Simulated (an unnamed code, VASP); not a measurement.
# Ag2O in two plane-wave programs

Aim: how closely do two programs agree when they are given the same cell, functional and k mesh? The structure shown is frame 180 of VASP's trajectory.

Method: plane waves, with VASP 6.6.1 beside it; single point at PBE with D3(BJ), in the unnamed code.

### Step 1. Set-up

The cell holds 24 atoms: 16 Ag and 8 O. Cell: a = 8.239 Å, b = 8.239 Å, c = 8.239 Å, α = 109.5°, β = 109.5°, γ = 109.5°. It derives from Ag2O.

### Step 2. VASP: dynamics, PBE with D3(BJ)

This run makes the geometry at which the two programs are then compared.

Lines of VASP's logs that name or quote its potential files are left out.

Input file INCAR:

```
SYSTEM = Ag2O
PREC = Normal
ENCUT = 340
EDIFF = 1E-04
NELM = 120
ISMEAR = -1
SIGMA = 0.0776
LREAL = Auto
ALGO = VeryFast
GGA = PE
IVDW = 12
NBANDS = 138
LWAVE = .FALSE.
LCHARG = .FALSE.
NCORE = 4
IBRION = 0
NSW = 180
POTIM = 1
TEBEG = 300
TEEND = 900
ISYM = 0
ISIF = 2
NELMIN = 4
MAXMIX = 40
NBLOCK = 5
RANDOM_SEED = 287688 0 0
NWRITE = 1
MDALGO = 0
SMASS = -1
```

Input file POSCAR:

```
Ag2O
1.0
   -4.7565278318      4.7565278318      4.7565278318
    4.7565278318     -4.7565278318      4.7565278318
    4.7565278318      4.7565278318     -4.7565278318
Ag O
16 8
Direct
    0.5000000000      0.7500000000      0.5000000000
    0.0000000000      0.2500000000      0.5000000000
    0.0000000000      0.7500000000      0.0000000000
    0.5000000000      0.2500000000      0.0000000000
    0.5000000000      0.5000000000      0.7500000000
    0.0000000000      0.0000000000      0.7500000000
    0.0000000000      0.5000000000      0.2500000000
    0.5000000000      0.0000000000      0.2500000000
    0.7500000000      0.5000000000      0.5000000000
    0.2500000000      0.0000000000      0.5000000000
    0.2500000000      0.5000000000      0.0000000000
    0.7500000000      0.0000000000      0.0000000000
    0.2500000000      0.2500000000      0.2500000000
    0.7500000000      0.7500000000      0.2500000000
    0.7500000000      0.2500000000      0.7500000000
    0.2500000000      0.7500000000      0.7500000000
    0.5000000000      0.5000000000      0.5000000000
    0.0000000000      0.0000000000      0.5000000000
    0.0000000000      0.5000000000      0.0000000000
    0.5000000000      0.0000000000      0.0000000000
    0.0000000000      0.0000000000      0.0000000000
    0.5000000000      0.5000000000      0.0000000000
    0.5000000000      0.0000000000      0.5000000000
    0.0000000000      0.5000000000      0.5000000000
```

Input file KPOINTS:

```
Automatic mesh
0
Gamma
2 2 2
0 0 0
```

The projector-augmented-wave data sets are Ag and O (PBE family, release 64).

Launch:

```bash
$ mpirun -np 4 vasp_std
```

Numbers of over 12 decimals in the logs are rounded to 6 here.

Log:

```text
[banner, memory and clock lines left out]
running    4 mpi-ranks, on    1 nodes
 distrk:  each k-point on    4 cores,    1 groups
 distr:  one band on    4 cores,    1 groups

 POSCAR found type information on POSCAR AgO
 POSCAR found :  2 types and      24 ions
 LDA part: xc-table for (Slater+PW92), standard interpolation
 POSCAR, INCAR and KPOINTS ok, starting setup
 FFT: planning ... GRIDC
 FFT: planning ... GRID_SOFT
 FFT: planning ... GRID
 WAVECAR not read
 prediction of wavefunctions initialized - no I/O
 entering main loop
       N       E                     dE             d eps       ncg     rms          rms(c)
RMM:   1     0.209514420256E+04    0.20951E+04   -0.73613E+04  1104   0.996E+02
RMM:   2     0.502050035666E+03   -0.15931E+04   -0.17989E+04  1104   0.290E+02
RMM:   3     0.866547477174E+02   -0.41540E+03   -0.43888E+03  1104   0.130E+02
RMM:   4    -0.489958468768E+02   -0.13565E+03   -0.10486E+03  1104   0.704E+01
RMM:   5    -0.874285754059E+02   -0.38433E+02   -0.27539E+02  1104   0.349E+01
RMM:   6    -0.975087148976E+02   -0.10080E+02   -0.77194E+01  1104   0.176E+01
RMM:   7    -0.100248294034E+03   -0.27396E+01   -0.22671E+01  1104   0.913E+00
RMM:   8    -0.101056959587E+03   -0.80867E+00   -0.67871E+00  1104   0.470E+00
RMM:   9    -0.101304022138E+03   -0.24706E+00   -0.22498E+00  2228   0.245E+00
RMM:  10    -0.101375444850E+03   -0.71423E-01   -0.69701E-01  2237   0.108E+00
RMM:  11    -0.101385908032E+03   -0.10463E-01   -0.95659E-02  2252   0.480E-01
RMM:  12    -0.101388752190E+03   -0.28442E-02   -0.28709E-02  2197   0.223E-01    0.396E+01
RMM:  13    -0.880816105031E+02    0.13307E+02   -0.75885E+01  3991   0.191E+01    0.283E+01
RMM:  14    -0.863734026067E+02    0.17082E+01   -0.65064E+00  3469   0.575E+00    0.161E+01
RMM:  15    -0.861578934787E+02    0.21551E+00   -0.21154E-01  2393   0.145E+00    0.274E-01
RMM:  16    -0.861581086848E+02   -0.21521E-03   -0.58389E-03  2208   0.240E-01    0.139E-01
RMM:  17    -0.861587233550E+02   -0.61467E-03   -0.99704E-04  2043   0.984E-02    0.676E-02
RMM:  18    -0.861588341330E+02   -0.11078E-03   -0.19081E-04  1374   0.372E-02    0.260E-02
RMM:  19    -0.861588420335E+02   -0.79005E-05   -0.49436E-05  1250   0.150E-02
      1 T=   303. E= -.92800421E+02 F= -.93702230E+02 E0= -.93677154E+02  EK= 0.90181E+00 SP= 0.00E+00 SK= 0.00E+00
[... from here on, the cycles between the ionic steps are left out ...]
      2 T=   302. E= -.92800798E+02 F= -.93699063E+02 E0= -.93673985E+02  EK= 0.89827E+00 SP= 0.00E+00 SK= 0.00E+00
      3 T=   299. E= -.92801193E+02 F= -.93689450E+02 E0= -.93664365E+02  EK= 0.88826E+00 SP= 0.00E+00 SK= 0.00E+00
      4 T=   294. E= -.92801156E+02 F= -.93673760E+02 E0= -.93648664E+02  EK= 0.87260E+00 SP= 0.00E+00 SK= 0.00E+00
      5 T=   286. E= -.92801042E+02 F= -.93652697E+02 E0= -.93627585E+02  EK= 0.85165E+00 SP= 0.00E+00 SK= 0.00E+00
    169 T=   821. E= -.88123786E+02 F= -.90563351E+02 E0= -.90528016E+02  EK= 0.24396E+01 SP= 0.00E+00 SK= 0.00E+00
    170 T=   811. E= -.88123744E+02 F= -.90534635E+02 E0= -.90499309E+02  EK= 0.24109E+01 SP= 0.00E+00 SK= 0.00E+00
    171 T=   870. E= -.87922361E+02 F= -.90508869E+02 E0= -.90473567E+02  EK= 0.25865E+01 SP= 0.00E+00 SK= 0.00E+00
    172 T=   862. E= -.87921773E+02 F= -.90485008E+02 E0= -.90449750E+02  EK= 0.25632E+01 SP= 0.00E+00 SK= 0.00E+00
    173 T=   855. E= -.87921793E+02 F= -.90464559E+02 E0= -.90429360E+02  EK= 0.25428E+01 SP= 0.00E+00 SK= 0.00E+00
    174 T=   850. E= -.87921763E+02 F= -.90447745E+02 E0= -.90412619E+02  EK= 0.25260E+01 SP= 0.00E+00 SK= 0.00E+00
    175 T=   845. E= -.87921737E+02 F= -.90434820E+02 E0= -.90399780E+02  EK= 0.25131E+01 SP= 0.00E+00 SK= 0.00E+00
    176 T=   887. E= -.87789809E+02 F= -.90425868E+02 E0= -.90390922E+02  EK= 0.26361E+01 SP= 0.00E+00 SK= 0.00E+00
    177 T=   885. E= -.87789710E+02 F= -.90420467E+02 E0= -.90385629E+02  EK= 0.26308E+01 SP= 0.00E+00 SK= 0.00E+00
    178 T=   884. E= -.87789656E+02 F= -.90418795E+02 E0= -.90384073E+02  EK= 0.26291E+01 SP= 0.00E+00 SK= 0.00E+00
    179 T=   885. E= -.87789604E+02 F= -.90420840E+02 E0= -.90386241E+02  EK= 0.26312E+01 SP= 0.00E+00 SK= 0.00E+00
Information: wavefunction orthogonal band  138  0.8978
Information: wavefunction orthogonal band  137  0.8708
Information: wavefunction orthogonal band  137  0.8478
Information: wavefunction orthogonal band  138  0.8889
 bond charge predicted
 prediction of wavefunctions
       N       E                     dE             d eps       ncg     rms          rms(c)
RMM:   1    -0.828803051136E+02   -0.57143E-02   -0.37043E-03  2150   0.965E-02    0.613E-03
RMM:   2    -0.828803320913E+02   -0.26978E-04   -0.38479E-04  1517   0.356E-02    0.159E-03
RMM:   3    -0.828803385221E+02   -0.64308E-05   -0.65936E-05  1205   0.141E-02    0.121E-03
RMM:   4    -0.828803395890E+02   -0.10669E-05   -0.10751E-05   663   0.681E-03
    180 T=   887. E= -.87789604E+02 F= -.90426593E+02 E0= -.90392122E+02  EK= 0.26370E+01 SP= 0.00E+00 SK= 0.00E+00
Information: wavefunction orthogonal band  136  0.8633
Information: wavefunction orthogonal band  136  0.8693
Information: wavefunction orthogonal band  135  0.8989
Information: wavefunction orthogonal band  137  0.8713
 bond charge predicted
 prediction of wavefunctions
 wavefunctions rotated
```

From OUTCAR (step 2):

```text
ion  position               nearest neighbor table
   1  0.500  0.750  0.500-  17 2.06  23 2.06   8 3.36   9 3.36  10 3.36  12 3.36  14 3.36  15 3.36
                            16 3.36   5 3.36   6 3.36  11 3.36  13 3.36   7 3.36
   2  0.000  0.250  0.500-  18 2.06  24 2.06   7 3.36   9 3.36  10 3.36  11 3.36  13 3.36  15 3.36
                            16 3.36   5 3.36   6 3.36  12 3.36  14 3.36   8 3.36
   3  0.000  0.750  0.000-  19 2.06  21 2.06   8 3.36  10 3.36  11 3.36  12 3.36  13 3.36  14 3.36
                            16 3.36   6 3.36   7 3.36   9 3.36  15 3.36   5 3.36
   4  0.500  0.250  0.000-  20 2.06  22 2.06   8 3.36   9 3.36  11 3.36  12 3.36  13 3.36  14 3.36
                            15 3.36   5 3.36   7 3.36  10 3.36  16 3.36   6 3.36
   5  0.500  0.500  0.750-  17 2.06  22 2.06   4 3.36   9 3.36  11 3.36  12 3.36  14 3.36  15 3.36
                            16 3.36   1 3.36   3 3.36  13 3.36  10 3.36   2 3.36
   6  0.000  0.000  0.750-  18 2.06  21 2.06   4 3.36  10 3.36  11 3.36  12 3.36  13 3.36  15 3.36
                            16 3.36   2 3.36   3 3.36  14 3.36   9 3.36   1 3.36
   7  0.000  0.500  0.250-  19 2.06  24 2.06   3 3.36   9 3.36  10 3.36  11 3.36  13 3.36  14 3.36
                            16 3.36   1 3.36   2 3.36  15 3.36  12 3.36   4 3.36
   8  0.500  0.000  0.250-  20 2.06  23 2.06   4 3.36   9 3.36  10 3.36  12 3.36  13 3.36  14 3.36
                            15 3.36   1 3.36   2 3.36  16 3.36  11 3.36   3 3.36
   9  0.750  0.500  0.500-  17 2.06  24 2.06   3 3.36   5 3.36   6 3.36   7 3.36  14 3.36  15 3.36
                            16 3.36   1 3.36   2 3.36   4 3.36   8 3.36  13 3.36
  10  0.250  0.000  0.500-  18 2.06  23 2.06   4 3.36   5 3.36   6 3.36   8 3.36  13 3.36  15 3.36
                            16 3.36   1 3.36   2 3.36   3 3.36   7 3.36  14 3.36
  11  0.250  0.500  0.000-  19 2.06  22 2.06   4 3.36   5 3.36   7 3.36   8 3.36  13 3.36  14 3.36
                            16 3.36   1 3.36   3 3.36   2 3.36   6 3.36  15 3.36
  12  0.750  0.000  0.000-  20 2.06  21 2.06   4 3.36   6 3.36   7 3.36   8 3.36  13 3.36  14 3.36
                            15 3.36   2 3.36   3 3.36   1 3.36   5 3.36  16 3.36
  13  0.250  0.250  0.250-  17 2.06  21 2.06   4 3.36   5 3.36   7 3.36   8 3.36   9 3.36  10 3.36
                            11 3.36   1 3.36   2 3.36   6 3.36   3 3.36  12 3.36
  14  0.750  0.750  0.250-  18 2.06  22 2.06   3 3.36   6 3.36   7 3.36   8 3.36   9 3.36  10 3.36
                            12 3.36   1 3.36   2 3.36   5 3.36   4 3.36  11 3.36
  15  0.750  0.250  0.750-  19 2.06  23 2.06   4 3.36   5 3.36   6 3.36   7 3.36   9 3.36  11 3.36
                            12 3.36   2 3.36   3 3.36   8 3.36   1 3.36  10 3.36
  16  0.250  0.750  0.750-  20 2.06  24 2.06   4 3.36   5 3.36   6 3.36   8 3.36  10 3.36  11 3.36
                            12 3.36   1 3.36   3 3.36   7 3.36   2 3.36   9 3.36
  17  0.500  0.500  0.500-   1 2.06   5 2.06   9 2.06  13 2.06
  18  0.000  0.000  0.500-   2 2.06   6 2.06  10 2.06  14 2.06
  19  0.000  0.500  0.000-   3 2.06   7 2.06  11 2.06  15 2.06
  20  0.500  0.000  0.000-   4 2.06   8 2.06  12 2.06  16 2.06
  21  0.000  0.000  0.000-   3 2.06   6 2.06  12 2.06  13 2.06
  22  0.500  0.500  0.000-   4 2.06   5 2.06  11 2.06  14 2.06
  23  0.500  0.000  0.500-   1 2.06   8 2.06  10 2.06  15 2.06
  24  0.000  0.500  0.500-   2 2.06   7 2.06   9 2.06  16 2.06

 Found      8 irreducible k-points:

   k-points           NKPTS =      8   k-points in BZ     NKDIM =      8   number of bands    NBANDS=    138

   dimension x,y,z NGX =    40 NGY =   40 NGZ =   40
   dimension x,y,z NGXF=    80 NGYF=   80 NGZF=   80

   ENCUT  =  340.0 eV  24.99 Ry    5.00 a.u.  12.39 12.39 12.39*2*pi/ulx,y,z

   NELECT =     224.0000    total number of electrons

 k-points in reciprocal lattice and weights: Automatic mesh
   0.00000000  0.00000000  0.00000000       0.125
   0.50000000  0.00000000  0.00000000       0.125
   0.00000000  0.50000000  0.00000000       0.125
   0.00000000  0.00000000  0.50000000       0.125
   0.50000000  0.00000000  0.50000000       0.125
   0.50000000  0.50000000  0.00000000       0.125
   0.00000000  0.50000000  0.50000000       0.125
   0.50000000  0.50000000  0.50000000       0.125

 Edisp (eV)   -7.54625

 average (electrostatic) potential at core
       1 -74.2074       2 -73.7313       3 -73.8104       4 -73.8779       5 -73.7294
       6 -73.8293       7 -74.2370       8 -74.0953       9 -73.9655      10 -73.6110
      11 -73.8778      12 -73.7963      13 -73.8739      14 -73.8084      15 -74.0038
      16 -73.7517      17 -71.4433      18 -71.0388      19 -71.7479      20 -71.2654
      21 -71.3079      22 -71.1119      23 -71.7992      24 -71.2448

 E-fermi :   4.1864

 k-point     1 :       0.0000    0.0000    0.0000
  band No.  band energies     occupation
    ...
    109       3.7612      1.99169
    110       3.8375      1.97794
    111       3.9576      1.90031
    112       3.9877      1.85657
    113       4.1147      1.43167
    114       5.7782      0.00000
    115       5.9577      0.00000
    116       6.0708      0.00000
    117       6.2291      0.00000
    118       6.4193      0.00000
    ...

 k-point     2 :       0.5000    0.0000    0.0000
  band No.  band energies     occupation
    ...
    108       3.6505      1.99800
    109       3.6599      1.99774
    110       3.7191      1.99516
    111       3.7912      1.98779
    112       4.0324      1.75830
    113       5.0316      0.00004
    114       5.1235      0.00001
    115       5.9420      0.00000
    116       6.1402      0.00000
    117       6.3926      0.00000
    ...

 k-point     3 :       0.0000    0.5000    0.0000
  band No.  band energies     occupation
    ...
    108       3.5627      1.99935
    109       3.6757      1.99723
    110       3.7106      1.99566
    111       3.8262      1.98089
    112       4.0009      1.83221
    113       4.9696      0.00008
    114       5.1289      0.00001
    115       6.0298      0.00000
    116       6.2359      0.00000
    117       6.3533      0.00000
    ...

 Edisp (eV)   -7.54625

  Total     -24.87198   -22.61381   -22.28650     0.95772     2.10876    -1.45241
  in kB     -92.57439   -84.16939   -82.95113     3.56466     7.84887    -5.40590
  external pressure =      -86.56 kB  Pullay stress =        0.00 kB

  energy-cutoff  :      340.00
  volume of cell :      430.46
      direct lattice vectors                 reciprocal lattice vectors
    -4.756527832  4.756527832  4.756527832     0.000000000  0.105118695  0.105118695
     4.756527832 -4.756527832  4.756527832     0.105118695  0.000000000  0.105118695
     4.756527832  4.756527832 -4.756527832     0.105118695  0.105118695  0.000000000

 POSITION                                       TOTAL-FORCE (eV/Angst)
 -----------------------------------------------------------------------------------
      3.64399      1.26330      3.46072        -1.219595      0.960641     -0.914254
     -0.76227      5.71771      3.53116        -0.569870      0.244705      0.210935
      3.82683     -3.42658      3.96635         0.402292     -0.518307     -0.302909
     -1.50457      1.77306      3.96666         0.876566     -1.995180     -0.735032
      3.38607      3.53406      0.66330        -0.392707     -0.448639      0.799203
      3.39370      2.95109      5.98858        -0.520883     -0.456512      0.751210
     -1.29382      3.35225      5.92912         1.376841      2.234623     -0.205576
      3.38587     -0.57603      5.72946        -0.681832     -0.909181      1.136434
      1.24660      3.69108      3.84927         0.071348      0.039693      0.112096
      5.66570     -1.05393      2.88583         0.883907     -0.870902     -0.304956
      1.58289     -1.09104      3.23553        -1.116753      0.609298      0.969455
      0.80583      8.01051     -0.73256         0.351147      0.626480     -0.152753
      1.10216      1.14061      1.49711        -0.339869     -0.240237     -0.057847
      0.92614      0.74755      5.90761        -0.048669      0.377301     -0.027859
      1.26191      5.53751      1.32914        -0.130068      0.104707     -0.389078
      6.63431      1.74299      1.00333        -1.202636     -0.701657      0.105271
      2.20033      2.54078      2.44654         1.461052      0.158434     -0.573328
     -2.54162      6.55515      2.61599        -0.442541     -0.012520     -0.613642
      2.54105      6.79502      2.39243         0.204467     -1.132702      0.708660
     -2.25392      3.01201      2.51051        -0.616294      1.013256      0.195043
      4.47611      4.60563     -4.05155         0.429773      0.457510     -1.054921
      4.60392      4.67362     -0.57908         0.222353      0.475875      0.411385
      4.82316     -0.00197      4.48102         1.370237      0.249724     -0.191500
      5.13906      0.23461      0.44684        -0.349908     -0.307597      0.122851
 -----------------------------------------------------------------------------------
    total drift:                                0.018356     -0.041186     -0.001113

  FREE ENERGIE OF THE ION-ELECTRON SYSTEM (eV)
  ---------------------------------------------------
  free  energy   TOTEN  =       -90.4265931423 eV

  energy  without entropy=      -90.3576503286  energy(sigma->0) =      -90.39212174

[... 3 further parts left out ...]
```

[end of part 1 of 2]

[Lines on the potential files, build, host, timing and source positions are cut from VASP's logs without a mark.]

[Logs are printed without paths, hosts, clocks, repeated set-up lines and the standing remarks that a program may print on its own settings, such as how far it seeks lower states.]

[Hosts, paths, dates, database ids (printed as entryN), source tags and the programs' standing remarks are cut or masked in the printed files.]
